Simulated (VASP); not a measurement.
# NaTa2N2 in VASP: single point with PBEsol

Aim: the single point of NaTa2N2 with PBEsol.

Everything below comes from runs of VASP 6.6.1. Logs are shortened: lines on timing, memory, paths and dates and some standing lists are left out, and cuts for length are marked.

### 1 The cell of the first run

The cell holds a slab with vacuum, 5 atoms: a = 2.938 Å, b = 2.883 Å, c = 18.393 Å, α = 90.00°, β = 90.00°, γ = 90.00°.

### 2 Single point, PBEsol

File INCAR:

```
ALGO = Normal
DIPOL = 0.5 0.5 0.479
EDIFF = 1E-6
ENCUT = 520
GGA = PS
GGA_COMPAT = False
IDIPOL = 3
ISIF = 2
ISMEAR = 1
LASPH = True
LCHARG = False
LDIPOL = True
LREAL = False
LWAVE = False
NBANDS = 28
NELM = 120
NELMDL = -8
PREC = Accurate
SIGMA = 0.1
```

File KPOINTS:

```
k-points
0
Gamma
  6 6 1
```

File POSCAR:

```
NaTa2N2
1.0
    2.9380000000      0.0000000000      0.0000000000
    0.0000000000      2.8830000000      0.0000000000
    0.0000000000      0.0000000000     18.3925093336
Ta N Na
2 2 1
Direct
    0.5000005000      0.5000000000      0.3886433639
    0.0000005000      0.5000000000      0.5269813465
    0.0000000000      0.0000000000      0.3425307491
    0.5000000000      0.0000000000      0.4808687317
    0.0000005000      0.5000000000      0.6574692509
```

Potentials or basis: VASP PAW PBE potentials, release 64 (Ta_pv, N, Na_pv).

Started as:

```sh
$ cat potpaw_PBE.64/Ta_pv/POTCAR potpaw_PBE.64/N/POTCAR potpaw_PBE.64/Na_pv/POTCAR > POTCAR
$ mpirun -np 1 vasp_std > vasp.out
```

OUTCAR:

```text
EDIFF = 1E-6
   ENCUT = 520
   GGA = PS
   ISIF = 2
   ISMEAR = 1
   LASPH = True
   LREAL = False
   NELM = 120
   NELMDL = -8
   PREC = Accurate

 ion  position               nearest neighbor table
   1  0.500  0.500  0.389-   3 2.23   3 2.23   4 2.23   4 2.23   3 2.23   3 2.23   2 2.94   2 2.94

   2  0.000  0.500  0.527-   4 2.23   4 2.23   4 2.23   4 2.23   5 2.40   1 2.94   1 2.94
   3  0.000  0.000  0.343-   1 2.23   1 2.23   1 2.23   1 2.23
   4  0.500  0.000  0.481-   2 2.23   2 2.23   1 2.23   1 2.23   2 2.23   2 2.23
   5  0.000  0.500  0.657-   2 2.40

  LATTYP: Found a simple orthorhombic cell.
 ALAT       =     2.8830000000
 B/A-ratio  =     1.0190773500
 C/A-ratio  =     6.3796425021

  Lattice vectors:

 A1 = (   0.0000000000,  -2.8830000000,   0.0000000000)
 A2 = (   2.9380000000,   0.0000000000,   0.0000000000)
 A3 = (   0.0000000000,   0.0000000000,  18.3925093336)

Analysis of symmetry for initial positions (statically):
=====================================================================
 Subroutine PRICEL returns:
 Original cell was already a primitive cell.

 Routine SETGRP: Setting up the symmetry group for a
 simple orthorhombic supercell.

 Subroutine GETGRP returns: Found  4 space group operations
 (whereof  4 operations were pure point group operations)
 out of a pool of  8 trial point group operations.

The static configuration has the point symmetry C_2v.

Analysis of symmetry for dynamics (positions and initial velocities):
=====================================================================
 Subroutine PRICEL returns:
 Original cell was already a primitive cell.

 Routine SETGRP: Setting up the symmetry group for a
 simple orthorhombic supercell.

 Subroutine GETGRP returns: Found  4 space group operations
 (whereof  4 operations were pure point group operations)
 out of a pool of  8 trial point group operations.

The dynamic configuration has the point symmetry C_2v.

 Subroutine INISYM returns: Found  4 space group operations
 (whereof  4 operations are pure point group operations),
 and found     1 'primitive' translations

----------------------------------------------------------------------------------------

                                     Primitive cell

  volume of cell :     155.7892

  direct lattice vectors                    reciprocal lattice vectors
     2.938000000  0.000000000  0.000000000     0.340367597  0.000000000  0.000000000
     0.000000000  2.883000000  0.000000000     0.000000000  0.346860909  0.000000000
     0.000000000  0.000000000 18.392509334     0.000000000  0.000000000  0.054369960

  length of vectors
     2.938000000  2.883000000 18.392509334     0.340367597  0.346860909  0.054369960

  position of ions in fractional coordinates (direct lattice)
     0.500000500  0.500000000  0.388643364
     0.000000500  0.500000000  0.526981347
     0.000000000  0.000000000  0.342530749
     0.500000000  0.000000000  0.480868732
     0.000000500  0.500000000  0.657469251

  ion indices of the primitive-cell ions
   primitive index   ion index
                 1           1
                 2           2
                 3           3
                 4           4
                 5           5

----------------------------------------------------------------------------------------

 KPOINTS: k-points

Automatic generation of k-mesh.
 Grid dimensions read from file:
 generate k-points for:    6    6    1

 Generating k-lattice:

  Cartesian coordinates                     Fractional coordinates (reciprocal lattice)
     0.056727933  0.000000000  0.000000000     0.166666667  0.000000000  0.000000000
     0.000000000  0.057810151  0.000000000     0.000000000  0.166666667  0.000000000
     0.000000000  0.000000000  0.054369960     0.000000000  0.000000000  1.000000000

  Length of vectors
     0.056727933  0.057810151  0.054369960

  Shift w.r.t. Gamma in fractional coordinates (k-lattice)
     0.000000000  0.000000000  0.000000000

 Subroutine IBZKPT returns following result:
 ===========================================

 Found     16 irreducible k-points:

 Following reciprocal coordinates:
            Coordinates               Weight
  0.000000  0.000000  0.000000      1.000000
  0.166667  0.000000  0.000000      2.000000
  0.333333  0.000000  0.000000      2.000000
  0.500000  0.000000  0.000000      1.000000
  0.000000  0.166667  0.000000      2.000000
  0.166667  0.166667  0.000000      4.000000
[... 8 lines left out ...]
  0.333333  0.500000  0.000000      2.000000
  0.500000  0.500000  0.000000      1.000000
   k-points           NKPTS =     16   k-points in BZ     NKDIM =     16   number of bands    NBANDS=     28
   number of dos      NEDOS =    301   number of ions     NIONS =      5
   total plane-waves  NPLWV =  80640
   dimension x,y,z NGX =    24 NGY =   24 NGZ =  140
   dimension x,y,z NGXF=    48 NGYF=   48 NGZF=  280
   ions per type =               2   2   1
   NGX,Y,Z   is equivalent  to a cutoff of  13.58, 13.84, 12.65 a.u.
   NGXF,Y,Z  is equivalent  to a cutoff of  27.16, 27.68, 25.31 a.u.
 SYSTEM =  unknown system
   PREC   = accura    normal or accurate (medium, high low for compatibility)
   ISTART =      0    job   : 0-new  1-cont  2-samecut
   ICHARG =      2    charge: 1-file 2-atom 10-const
   ISPIN  =      1    spin polarized calculation?
   LNONCOLLINEAR =      F non collinear calculations
   LSORBIT =      F    spin-orbit coupling
   LASPH  =      T    aspherical Exc in radial PAW
   ENCUT  =  520.0 eV  38.22 Ry    6.18 a.u.   5.46  5.36 34.20*2*pi/ulx,y,z
   NELM   =    120;   NELMIN=  2; NELMDL= -8     # of ELM steps
   EDIFF  = 0.1E-05   stopping-criterion for ELM
   LREAL  =      F    real-space projection
   EDIFFG = 0.1E-04   stopping-criterion for IOM
   NSW    =      0    number of steps for IOM
   IBRION =     -1    ionic relax: 0-MD 1-quasi-New 2-CG
   NFREE  =      0    steps in history (QN), initial steepest desc. (CG)
   ISIF   =      2    stress and relaxation
   ISYM   =      2    0-nonsym 1-usesym 2-fastsym
   POTIM  = 0.5000    time-step for ionic-motion
   TEBEG  =    0.0;   TEEND  =   0.0 temperature during run
   PSTRESS=    0.0 pullay stress
   NELECT =      39.0000    total number of electrons
   NUPDOWN=      -1.0000    fix difference up-down
   EMIN   =  10.00;   EMAX   =-10.00  energy-range for DOS
   EFERMI =   0.00;   METHOD = LEGACY
   ISMEAR =     1;   SIGMA  =   0.10  broadening in eV -4-tet -1-fermi 0-gaus
   EFERMI_NEDOS =   21; number of points for ismear=-14 and -15
   IALGO  =     38    algorithm
   IMIX   =      4    mixing-type and parameters
     AMIX     =   0.40;   BMIX     =  1.00
     AMIX_MAG =   1.60;   BMIX_MAG =  1.00
  volume/ion in A,a.u.               =      31.16       210.26
  Fermi-wavevector in a.u.,A,eV,Ry     =   1.031772  1.949767 14.484140  1.064554
  Thomas-Fermi vector in A             =   2.165937
   LORBIT       =      0    0 simple, 1 ext, 2 COOP (PROOUT), +10 PAW based schemes
   GGA     = PS    functional components
   LHFCALC =     F    Hartree Fock is set to
   AEXX    =    0.0000 exact exchange contribution
   IVDW    =     0    specifies the selected vdW correction
   LEPSILON=     F    determine dielectric tensor
   LRPA    =     F    only Hartree local field effects (RPA)
 non-spin polarized calculation
 Methfessel and Paxton  Order N= 1 SIGMA  =   0.10
  energy-cutoff  :      520.00
  volume of cell :      155.79
 maximum number of plane-waves:      4233
 NGX is ok and might be reduce to    24
   NGX = 11   NGY = 11   NGZ = 69

 dipolmoment           0.000000      0.000000      0.220461 electrons x Angstroem

 number of electron      39.0000004 magnetization

 dipolmoment           0.000000      0.000000     -0.165879 electrons x Angstroem

 Free energy of the ion-electron system (eV)
  ---------------------------------------------------
  ext. energy  EPLUGINS =         0.00000000
  ---------------------------------------------------
  free energy    TOTEN  =       -44.87841943 eV

  energy without entropy =      -44.86943008  energy(sigma->0) =      -44.87542298

 E-fermi :  -0.4238     XC(G=0):  -5.8659

 val. band max:       -0.4248919748   @ k =   0.0000   0.3333   0.0000
 cond. band min:      -0.3935306961   @ k =   0.1667   0.0000   0.0000
 fundamental gap:      0.0313612786
 Fermi energy:        -0.4237901197

 k-point     1 :       0.0000    0.0000    0.0000
  band No.  band energies     occupation
      1     -35.4153      2.00000
      2     -34.8566      2.00000
      3     -34.6651      2.00000
      4     -34.6080      2.00000
      5     -34.5431      2.00000
      6     -34.5345      2.00000
[... 20 lines left out ...]
     27       3.5282      0.00000
     28       4.0200      0.00000

 k-point     2 :       0.1667    0.0000    0.0000
  band No.  band energies     occupation
      1     -35.3809      2.00000
      2     -34.9297      2.00000
      3     -34.7845      2.00000
      4     -34.7115      2.00000
      5     -34.5859      2.00000
      6     -34.5216      2.00000
[... 20 lines left out ...]
     27       3.7914      0.00000
     28       4.4319      0.00000

 k-point     3 :       0.3333    0.0000    0.0000
  band No.  band energies     occupation
      1     -35.3772      2.00000
      2     -35.1939      2.00000
      3     -35.0185      2.00000
      4     -34.8374      2.00000
      5     -34.5385      2.00000
      6     -34.4986      2.00000
[... 20 lines left out ...]
     27       3.8474      0.00000
     28       4.6403      0.00000

 k-point     4 :       0.5000    0.0000    0.0000
  band No.  band energies     occupation
      1     -35.4702      2.00000
      2     -35.3302      2.00000
      3     -35.0428      2.00000
      4     -34.8792      2.00000
      5     -34.5095      2.00000
      6     -34.4922      2.00000
[... 20 lines left out ...]
     27       4.8696      0.00000
     28       5.2537      0.00000

 k-point     5 :       0.0000    0.1667    0.0000
  band No.  band energies     occupation
      1     -35.3832      2.00000
      2     -34.8459      2.00000
      3     -34.8238      2.00000
      4     -34.7444      2.00000
      5     -34.6424      2.00000
      6     -34.5228      2.00000
[... 20 lines left out ...]
     27       3.5378      0.00000
     28       4.7846      0.00000

 k-point     6 :       0.1667    0.1667    0.0000
  band No.  band energies     occupation
      1     -35.3492      2.00000
      2     -34.9062      2.00000
      3     -34.8104      2.00000
      4     -34.7589      2.00000
      5     -34.7275      2.00000
      6     -34.6870      2.00000
[... 215 lines left out ...]
      5     -34.5739      2.00000
      6     -34.4613      2.00000
[... 20 lines left out ...]
     27       4.3934      0.00000
     28       4.6051      0.00000

 k-point    14 :       0.1667    0.5000    0.0000
  band No.  band energies     occupation
      1     -35.4306      2.00000
      2     -35.3140      2.00000
      3     -35.2485      2.00000
      4     -34.8312      2.00000
      5     -34.6875      2.00000
      6     -34.6176      2.00000
[... 20 lines left out ...]
     27       4.4615      0.00000
     28       5.1517      0.00000

 k-point    15 :       0.3333    0.5000    0.0000
  band No.  band energies     occupation
      1     -35.3439      2.00000
      2     -35.2734      2.00000
      3     -35.2330      2.00000
      4     -35.0678      2.00000
      5     -34.9062      2.00000
      6     -34.7484      2.00000
[... 20 lines left out ...]
     27       5.3179      0.00000
     28       5.8270      0.00000

 k-point    16 :       0.5000    0.5000    0.0000
  band No.  band energies     occupation
      1     -35.3107      2.00000
      2     -35.2882      2.00000
      3     -35.2647      2.00000
      4     -35.1904      2.00000
      5     -34.9410      2.00000
      6     -34.7869      2.00000
[... 20 lines left out ...]
     27       5.9624      0.00000
     28       6.0749      0.00000

------------------------ aborting loop because EDIFF is reached ----------------------------------------

 vacuum level on the upper side and lower side of the slab       (xc-potential included)        -2.352         1.293

  FORCE on cell =-STRESS in cart. coord.  units (eV):
  Direction    XX          YY          ZZ          XY          YZ          ZX
  --------------------------------------------------------------------------------------
  -------------------------------------------------------------------------------------
  Total       -6.6551520     -6.0908581      3.9146987      0.0000000      0.0000000      0.0000000
  in kB      -68.4433322    -62.6399854     40.2597897      0.0000000      0.0000000      0.0000000
  external PRESSURE =     -30.2745093 kB  Pullay stress =       0.0000000 kB

 VOLUME and BASIS-vectors are now :
 -----------------------------------------------------------------------------
  energy-cutoff  :      520.00
  volume of cell :      155.79
      direct lattice vectors                 reciprocal lattice vectors
     2.938000000  0.000000000  0.000000000     0.340367597  0.000000000  0.000000000
     0.000000000  2.883000000  0.000000000     0.000000000  0.346860909  0.000000000
     0.000000000  0.000000000 18.392509334     0.000000000  0.000000000  0.054369960

 POSITION                                       TOTAL-FORCE (eV/Angst)
 -----------------------------------------------------------------------------------
      1.46900      1.44150      7.14813         0.000000      0.000000     -2.806698
      0.00000      1.44150      9.69251         0.000000      0.000000     -3.115394
      0.00000      0.00000      6.30000         0.000000      0.000000      3.062472
      1.46900      0.00000      8.84438         0.000000      0.000000     -0.099723
      0.00000      1.44150     12.09251         0.000000      0.000000      2.959343
 -----------------------------------------------------------------------------------
    total drift:                               -0.000946      0.000000     -0.000856

  FREE ENERGIE OF THE ION-ELECTRON SYSTEM (eV)
  ---------------------------------------------------
  free  energy   TOTEN  =       -44.8784194344 eV

  energy  without entropy=      -44.8694300768  energy(sigma->0) =      -44.87542298

 vacuum level on the upper side and lower side of the slab         1.900         5.646
```

Run time: 2.4 min. Hardware: 1 thread of Intel Xeon 8481C, shared host; peak memory 0.3 GiB.

Results:

```
Free energy            : -44.8784 eV
Largest force          : 3.115 eV/Å
Band gap on the k mesh : zero (an odd number of electrons rules out a gap without spin polarisation)
```

Forces in eV/Å, atoms in the order of the input:
```
Ta   0.000  0.000 -2.807
Ta   0.000  0.000 -3.115
N    0.000  0.000  3.062
N    0.000  0.000 -0.100
Na   0.000  0.000  2.959
```

Caveat: the k points lie up to 0.36 Å⁻¹ apart, too coarse for converged energies and pressures of a metal; the PAW data sets were made with another functional, which shifts forces and pressure a little; spin-orbit coupling is left out, which moves the levels of the heavy elements.

The gap in the log of VASP goes by the Fermi energy; the results here count the filled bands.